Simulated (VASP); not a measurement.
# BaAl2 (P1) in VASP: single point with PBEsol+D3(BJ)

Aim: the single point of BaAl2 with PBEsol+D3(BJ).

All numbers are computed with VASP 6.6.1; they aren't measurements. Logs are shortened: lines on timing, memory, paths and dates and some standing lists are left out, and cuts for length are marked.

## 1. The cell of the first run

The typed cell holds 6 atoms: a = 6.033 Å, b = 6.033 Å, c = 6.033 Å, α = 60.00°, β = 60.00°, γ = 60.00°.

## 2. Single point, PBEsol+D3(BJ)

The input, INCAR:

```
SYSTEM = BaAl2
PREC     = Accurate       ! precision mode
ENCUT    = 400            ! plane-wave cutoff, eV
EDIFF    = 1E-6           ! SCF threshold, eV
ISMEAR   = -1             ! smearing method
SIGMA    = 0.1            ! smearing width, eV
LREAL    = .False.        ! projectors in reciprocal space
LASPH    = .True.         ! aspherical terms in the spheres
NELM     = 120            ! most SCF steps
ALGO     = Normal         ! electronic algorithm
ISIF     = 2              ! what is computed and relaxed
LWAVE    = .False.        ! write WAVECAR
LCHARG   = .False.        ! write CHGCAR
GGA      = PS             ! functional
IVDW     = 12             ! dispersion correction
NBANDS   = 25             ! bands
GGA_COMPAT= .False.
```

The input, KPOINTS:

```
Automatic mesh
0
Gamma
  1 1 1
  0.5 0.5 0.5
```

The input, POSCAR:

```
BaAl2
1.0
    0.0000000000      4.2656750000      4.2656750000
    4.2656750000      0.0000000000      4.2656750000
    4.2656750000      4.2656750000      0.0000000000
Ba Al
2 4
Direct
    0.4943159055      0.5147670650      0.4782856172
    0.7484879884      0.7446470957      0.7502525392
    0.1328164945      0.1347310801      0.1404420168
    0.6388979470      0.1193703224      0.1273381118
    0.1518283742      0.5853039671      0.1244852222
    0.0872762224      0.1155287264      0.6575383732
```

Potentials or basis: VASP PAW PBE potentials, release 64 (Ba_sv, Al).

The run is started by

```bash
cat potpaw_PBE.64/Ba_sv/POTCAR potpaw_PBE.64/Al/POTCAR > POTCAR
mpirun -np 1 vasp_std > vasp.out
```

OUTCAR:

```text
SYSTEM = BaAl2
   PREC = Accurate
   ENCUT = 400
   EDIFF = 1E-6
   ISMEAR = -1
   LREAL = .False.
   LASPH = .True.
   NELM = 120
   ISIF = 2
   GGA = PS
   IVDW = 12
 IVDW          = 12

 ion  position               nearest neighbor table
   1  0.494  0.515  0.478-   3 3.40   5 3.41   4 3.47   4 3.49   3 3.50   5 3.52   6 3.52   6 3.56
                             5 3.58   2 3.59   3 3.62   2 3.68   6 3.70   4 3.71   2 3.73   2 3.79
   2  0.748  0.745  0.750-   6 3.42   6 3.48   5 3.48   4 3.49   4 3.50   3 3.57   3 3.57   1 3.59
                             4 3.59   5 3.60   3 3.60   5 3.63   6 3.64   1 3.68   1 3.73   1 3.79
   3  0.133  0.135  0.140-   5 2.73   6 2.94   4 2.97   4 3.07   6 3.12   5 3.31   1 3.40   1 3.50
                             2 3.57   2 3.57   2 3.60   1 3.62
   4  0.639  0.119  0.127-   6 2.77   5 2.88   3 2.97   3 3.07   5 3.16   6 3.27   1 3.47   1 3.49
                             2 3.49   2 3.50   2 3.59   1 3.71
   5  0.152  0.585  0.124-   3 2.73   4 2.88   6 3.03   6 3.04   4 3.16   3 3.31   1 3.41   2 3.48
                             1 3.52   1 3.58   2 3.60   2 3.63
   6  0.087  0.116  0.658-   4 2.77   3 2.94   5 3.03   5 3.04   3 3.12   4 3.27   2 3.42   2 3.48
                             1 3.52   1 3.56   2 3.64   1 3.70

  LATTYP: Found a face centered cubic cell.
 ALAT       =     8.5313500000

  Lattice vectors:

 A1 = (   0.0000000000,   4.2656750000,   4.2656750000)
 A2 = (   4.2656750000,   0.0000000000,   4.2656750000)
 A3 = (   4.2656750000,   4.2656750000,   0.0000000000)

Analysis of symmetry for initial positions (statically):
=====================================================================
 Subroutine PRICEL returns:
 Original cell was already a primitive cell.

 Routine SETGRP: Setting up the symmetry group for a
 face centered cubic supercell.

 Subroutine GETGRP returns: Found  1 space group operations
 (whereof  1 operations were pure point group operations)
 out of a pool of 48 trial point group operations.

The static configuration has the point symmetry C_1 .

Analysis of symmetry for dynamics (positions and initial velocities):
=====================================================================
 Subroutine PRICEL returns:
 Original cell was already a primitive cell.

 Routine SETGRP: Setting up the symmetry group for a
 face centered cubic supercell.

 Subroutine GETGRP returns: Found  1 space group operations
 (whereof  1 operations were pure point group operations)
 out of a pool of 48 trial point group operations.

The dynamic configuration has the point symmetry C_1 .

 Subroutine INISYM returns: Found  1 space group operations
 (whereof  1 operations are pure point group operations),
 and found     1 'primitive' translations

----------------------------------------------------------------------------------------

                                     Primitive cell

  volume of cell :     155.2363

  direct lattice vectors                    reciprocal lattice vectors
     0.000000000  4.265675000  4.265675000    -0.117214743  0.117214743  0.117214743
     4.265675000  0.000000000  4.265675000     0.117214743 -0.117214743  0.117214743
     4.265675000  4.265675000  0.000000000     0.117214743  0.117214743 -0.117214743

  length of vectors
     6.032575438  6.032575438  6.032575438     0.203021891  0.203021891  0.203021891

  position of ions in fractional coordinates (direct lattice)
     0.494315906  0.514767065  0.478285617
     0.748487988  0.744647096  0.750252539
     0.132816494  0.134731080  0.140442017
     0.638897947  0.119370322  0.127338112
     0.151828374  0.585303967  0.124485222
     0.087276222  0.115528726  0.657538373

  ion indices of the primitive-cell ions
   primitive index   ion index
                 1           1
                 2           2
                 3           3
                 4           4
                 5           5
                 6           6

----------------------------------------------------------------------------------------

 KPOINTS: Automatic mesh

Automatic generation of k-mesh.
 Grid dimensions read from file:
 generate k-points for:    1    1    1

 Generating k-lattice:

  Cartesian coordinates                     Fractional coordinates (reciprocal lattice)
    -0.117214743  0.117214743  0.117214743     1.000000000  0.000000000  0.000000000
     0.117214743 -0.117214743  0.117214743     0.000000000  1.000000000  0.000000000
     0.117214743  0.117214743 -0.117214743     0.000000000  0.000000000  1.000000000

  Length of vectors
     0.203021891  0.203021891  0.203021891

  Shift w.r.t. Gamma in fractional coordinates (k-lattice)
     0.500000000  0.500000000  0.500000000

 Subroutine IBZKPT returns following result:
 ===========================================

 Found      4 irreducible k-points:

 Following reciprocal coordinates:
            Coordinates               Weight
  0.500000  0.500000  0.500000      1.000000
  0.500000  0.000000  0.000000      1.000000
  0.000000  0.000000  0.500000      1.000000
  0.000000  0.500000  0.000000      1.000000
   k-points           NKPTS =      4   k-points in BZ     NKDIM =      4   number of bands    NBANDS=     25
   number of dos      NEDOS =    301   number of ions     NIONS =      6
   total plane-waves  NPLWV =  64000
   dimension x,y,z NGX =    40 NGY =   40 NGZ =   40
   dimension x,y,z NGXF=    80 NGYF=   80 NGZF=   80
   ions per type =               2   4
   NGX,Y,Z   is equivalent  to a cutoff of  11.02, 11.02, 11.02 a.u.
   NGXF,Y,Z  is equivalent  to a cutoff of  22.05, 22.05, 22.05 a.u.
 SYSTEM =  BaAl2
   PREC   = accura    normal or accurate (medium, high low for compatibility)
   ISTART =      0    job   : 0-new  1-cont  2-samecut
   ICHARG =      2    charge: 1-file 2-atom 10-const
   ISPIN  =      1    spin polarized calculation?
   LNONCOLLINEAR =      F non collinear calculations
   LSORBIT =      F    spin-orbit coupling
   LASPH  =      T    aspherical Exc in radial PAW
   ENCUT  =  400.0 eV  29.40 Ry    5.42 a.u.   9.84  9.84  9.84*2*pi/ulx,y,z
   NELM   =    120;   NELMIN=  2; NELMDL= -5     # of ELM steps
   EDIFF  = 0.1E-05   stopping-criterion for ELM
   LREAL  =      F    real-space projection
   EDIFFG = 0.1E-04   stopping-criterion for IOM
   NSW    =      0    number of steps for IOM
   IBRION =     -1    ionic relax: 0-MD 1-quasi-New 2-CG
   NFREE  =      0    steps in history (QN), initial steepest desc. (CG)
   ISIF   =      2    stress and relaxation
   ISYM   =      2    0-nonsym 1-usesym 2-fastsym
   POTIM  = 0.5000    time-step for ionic-motion
   TEBEG  =    0.0;   TEEND  =   0.0 temperature during run
   PSTRESS=    0.0 pullay stress
   NELECT =      32.0000    total number of electrons
   NUPDOWN=      -1.0000    fix difference up-down
   EMIN   =  10.00;   EMAX   =-10.00  energy-range for DOS
   EFERMI =   0.00;   METHOD = LEGACY
   ISMEAR =    -1;   SIGMA  =   0.10  broadening in eV -4-tet -1-fermi 0-gaus
   EFERMI_NEDOS =   21; number of points for ismear=-14 and -15
   IALGO  =     38    algorithm
   IMIX   =      4    mixing-type and parameters
     AMIX     =   0.40;   BMIX     =  1.00
     AMIX_MAG =   1.60;   BMIX_MAG =  1.00
  volume/ion in A,a.u.               =      25.87       174.60
  Fermi-wavevector in a.u.,A,eV,Ry     =   0.967076  1.827508 12.724646  0.935235
  Thomas-Fermi vector in A             =   2.096931
   LORBIT       =      0    0 simple, 1 ext, 2 COOP (PROOUT), +10 PAW based schemes
   GGA     = PS    functional components
   LHFCALC =     F    Hartree Fock is set to
   AEXX    =    0.0000 exact exchange contribution
   IVDW    =    12    specifies the selected vdW correction
   LEPSILON=     F    determine dielectric tensor
   LRPA    =     F    only Hartree local field effects (RPA)
 non-spin polarized calculation
  energy-cutoff  :      400.00
  volume of cell :      155.24
 maximum number of plane-waves:      2824
 NGX is ok and might be reduce to    40
   NGX = 19   NGY = 19   NGZ = 19

 number of electron      32.0000000 magnetization

 Free energy of the ion-electron system (eV)
  ---------------------------------------------------
  ext. energy  EPLUGINS =         0.00000000
  ---------------------------------------------------
  free energy    TOTEN  =       -21.18340525 eV

  energy without entropy =      -20.88645458  energy(sigma->0) =      -21.03492992

 E-fermi :   5.3229     XC(G=0):  -9.4857

 val. band max:        5.2880996023   @ k =   0.0000   0.0000   0.5000
 cond. band min:       5.3518509692   @ k =   0.0000   0.0000   0.5000
 fundamental gap:      0.0637513670
 Fermi energy:         5.3228713176

 k-point     1 :       0.5000    0.5000    0.5000
  band No.  band energies     occupation
      1     -22.9639      2.00000
      2     -22.8042      2.00000
      3      -8.8010      2.00000
      4      -8.7067      2.00000
      5      -8.5939      2.00000
      6      -7.9458      2.00000
      7      -7.9343      2.00000
      8      -7.8248      2.00000
      9      -2.1473      2.00000
     10      -1.1439      2.00000
     11       0.9901      2.00000
     12       1.1393      2.00000
     13       2.1755      2.00000
     14       3.4999      2.00000
     15       3.5821      2.00000
     16       5.2377      1.40170
     17       5.3864      0.69255
     18       5.6397      0.08079
     19       6.5115      0.00001
     20       6.5665      0.00001
     21       6.6729      0.00000
     22       7.6710      0.00000
     23       7.7916      0.00000
     24       7.9281      0.00000
     25       8.7497      0.00000

 k-point     2 :       0.5000    0.0000    0.0000
  band No.  band energies     occupation
      1     -22.9551      2.00000
      2     -22.8135      2.00000
      3      -8.7816      2.00000
      4      -8.7342      2.00000
      5      -8.5780      2.00000
      6      -7.9438      2.00000
      7      -7.9325      2.00000
      8      -7.8268      2.00000
      9      -2.1114      2.00000
     10      -1.2726      2.00000
     11       1.0355      2.00000
     12       1.1431      2.00000
     13       2.2239      2.00000
     14       3.5134      2.00000
     15       3.5517      2.00000
     16       5.2772      1.22458
     17       5.4594      0.40675
     18       5.5836      0.13733
     19       6.4252      0.00003
     20       6.5713      0.00001
     21       6.5833      0.00001
     22       7.7685      0.00000
     23       7.9045      0.00000
     24       7.9310      0.00000
     25       8.8114      0.00000

 k-point     3 :       0.0000    0.0000    0.5000
  band No.  band energies     occupation
      1     -22.9366      2.00000
      2     -22.8327      2.00000
      3      -8.8060      2.00000
      4      -8.6955      2.00000
      5      -8.5960      2.00000
      6      -7.9193      2.00000
      7      -7.9123      2.00000
      8      -7.8532      2.00000
      9      -2.1574      2.00000
     10      -1.2235      2.00000
     11       1.0327      2.00000
     12       1.1147      2.00000
     13       2.1882      2.00000
     14       3.4568      2.00000
     15       3.4926      2.00000
     16       5.2881      1.17213
     17       5.3519      0.85611
     18       5.5863      0.13393
     19       6.6102      0.00001
     20       6.6752      0.00000
     21       6.7113      0.00000
     22       7.7480      0.00000
     23       7.9836      0.00000
     24       8.0207      0.00000
     25       9.0542      0.00000

 k-point     4 :       0.0000    0.5000    0.0000
  band No.  band energies     occupation
      1     -22.9739      2.00000
      2     -22.7937      2.00000
      3      -8.7952      2.00000
      4      -8.6770      2.00000
      5      -8.6396      2.00000
      6      -7.9520      2.00000
      7      -7.9172      2.00000
      8      -7.8365      2.00000
      9      -2.1308      2.00000
     10      -1.1380      2.00000
     11       1.0375      2.00000
     12       1.1202      2.00000
     13       2.1722      2.00000
     14       3.5173      2.00000
     15       3.5833      2.00000
     16       5.2824      1.19962
     17       5.4099      0.59049
     18       5.6133      0.10391
     19       6.4396      0.00003
     20       6.5096      0.00001
     21       6.6976      0.00000
     22       7.6329      0.00000
     23       7.7442      0.00000
     24       7.8648      0.00000
     25       8.6922      0.00000

------------------------ aborting loop because EDIFF is reached ----------------------------------------

 Edisp (eV)   -1.92025

 E8    (eV) :    -1.4053

  FORCE on cell =-STRESS in cart. coord.  units (eV):
  Direction    XX          YY          ZZ          XY          YZ          ZX
  --------------------------------------------------------------------------------------
  -------------------------------------------------------------------------------------
  Total      -3.60869    -3.92247    -3.11174    -0.96057     0.22370     1.40033
  in kB     -37.24490   -40.48344   -32.11595    -9.91392     2.30878    14.45267
  external pressure =      -36.61 kB  Pullay stress =        0.00 kB

 VOLUME and BASIS-vectors are now :
 -----------------------------------------------------------------------------
  energy-cutoff  :      400.00
  volume of cell :      155.24
      direct lattice vectors                 reciprocal lattice vectors
     0.000000000  4.265675000  4.265675000    -0.117214743  0.117214743  0.117214743
     4.265675000  0.000000000  4.265675000     0.117214743 -0.117214743  0.117214743
     4.265675000  4.265675000  0.000000000     0.117214743  0.117214743 -0.117214743

 POSITION                                       TOTAL-FORCE (eV/Angst)
 -----------------------------------------------------------------------------------
      4.23604      4.14880      4.30442         0.006998      0.299550     -0.000815
      6.37676      6.39314      6.36923         0.060737      0.067349     -0.082988
      1.17380      1.16563      1.14127        -0.278126     -0.284313     -0.405956
      1.05238      3.26851      3.23453        -0.030365      0.054840     -0.002507
      3.02773      1.17866      3.14437         0.432927     -0.306267      0.241139
      3.29765      3.17714      0.86510        -0.192171      0.168841      0.251126
 -----------------------------------------------------------------------------------
    total drift:                               -0.000032     -0.000465     -0.000063

  FREE ENERGIE OF THE ION-ELECTRON SYSTEM (eV)
  ---------------------------------------------------
  free  energy   TOTEN  =       -23.1036591490 eV

  energy  without entropy=      -22.8067084829  energy(sigma->0) =      -22.95518382
```

Run time: 8.3 s. Hardware: 1 thread of Intel Xeon 6975P-C (Granite Rapids), shared host; peak memory 0.23 GiB.

What came out:

| Item | Value |
| --- | --- |
| Free energy | -23.1037 eV |
| Pressure | -3.7 GPa |
| Largest force | 0.583 eV/Å |
| Dispersion energy per atom | -0.320 eV |

Forces on the atoms (eV/Å):
```
Ba   0.007  0.300 -0.001
Ba   0.061  0.067 -0.083
Al  -0.278 -0.284 -0.406
Al  -0.030  0.055 -0.003
Al   0.433 -0.306  0.241
Al  -0.192  0.169  0.251
```

Levels at points of the mesh, in eV from the Fermi level:
| k point | band 13 | band 14 | band 15 | band 16 | band 17 | band 18 | band 19 | band 20 |
| --- | --- | --- | --- | --- | --- | --- | --- | --- |
| (0.50, 0.50, 0.50) | -3.15 | -1.82 | -1.74 | -0.09 | 0.06 | 0.32 | 1.19 | 1.24 |
| (0.50, 0.00, 0.00) | -3.10 | -1.81 | -1.77 | -0.05 | 0.14 | 0.26 | 1.10 | 1.25 |
| (0.00, 0.00, 0.50) | -3.13 | -1.87 | -1.83 | -0.03 | 0.03 | 0.26 | 1.29 | 1.35 |
| (0.00, 0.50, 0.00) | -3.15 | -1.81 | -1.74 | -0.04 | 0.09 | 0.29 | 1.12 | 1.19 |

Caveat: the k points lie up to 1.28 Å⁻¹ apart, too coarse for converged energies and pressures of a metal; the PAW data sets were made with another functional, which shifts forces and pressure a little; spin-orbit coupling is left out, which moves the levels of the heavy elements.
